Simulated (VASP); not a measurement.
A run of VASP 6.6.1 is set up as follows.

File INCAR:

```
ALGO = Normal
EDIFF = 1E-6
ENCUT = 520
GGA = PS
ISIF = 2
ISMEAR = 0
LASPH = True
LCHARG = True
LELF = True
LREAL = False
LVHAR = True
LWAVE = False
NBANDS = 18
NELM = 60
PREC = Accurate
SIGMA = 0.1
```

KPOINTS

```
k-points
0
Gamma
  7 7 4
```

File POSCAR:

```
YSc
1.0
    3.4526452581      0.0000000000      0.0000000000
   -1.7263226290      2.9900785037      0.0000000000
    0.0000000000      0.0000000000      5.3186429616
Y Sc
1 1
Direct
    0.0000000000      0.0000000000      0.0000000000
    0.3333333333      0.6666666667      0.5000000000
```

Potentials or basis: VASP PAW PBE potentials, release 64 (Y_sv, Sc_sv).

Run with:

```console
$ cat potpaw_PBE.64/Y_sv/POTCAR potpaw_PBE.64/Sc_sv/POTCAR > POTCAR
$ mpirun -np 1 vasp_std > vasp.out
```

(1) What does it give for the pressure?

(2) Predict the band gap on the k mesh.

Answers

(1) -0.1 GPa.

(2) zero (bands 11 and 12 overlap by 1.49 eV).

Caveat: the PAW data sets were made with another functional, which shifts forces and pressure a little.

Timing: the PBEsol single point behind this (2 atoms in its input) took 55 s on one MPI rank of AMD EPYC 7R13. The host was shared with other jobs, which can slow a run.
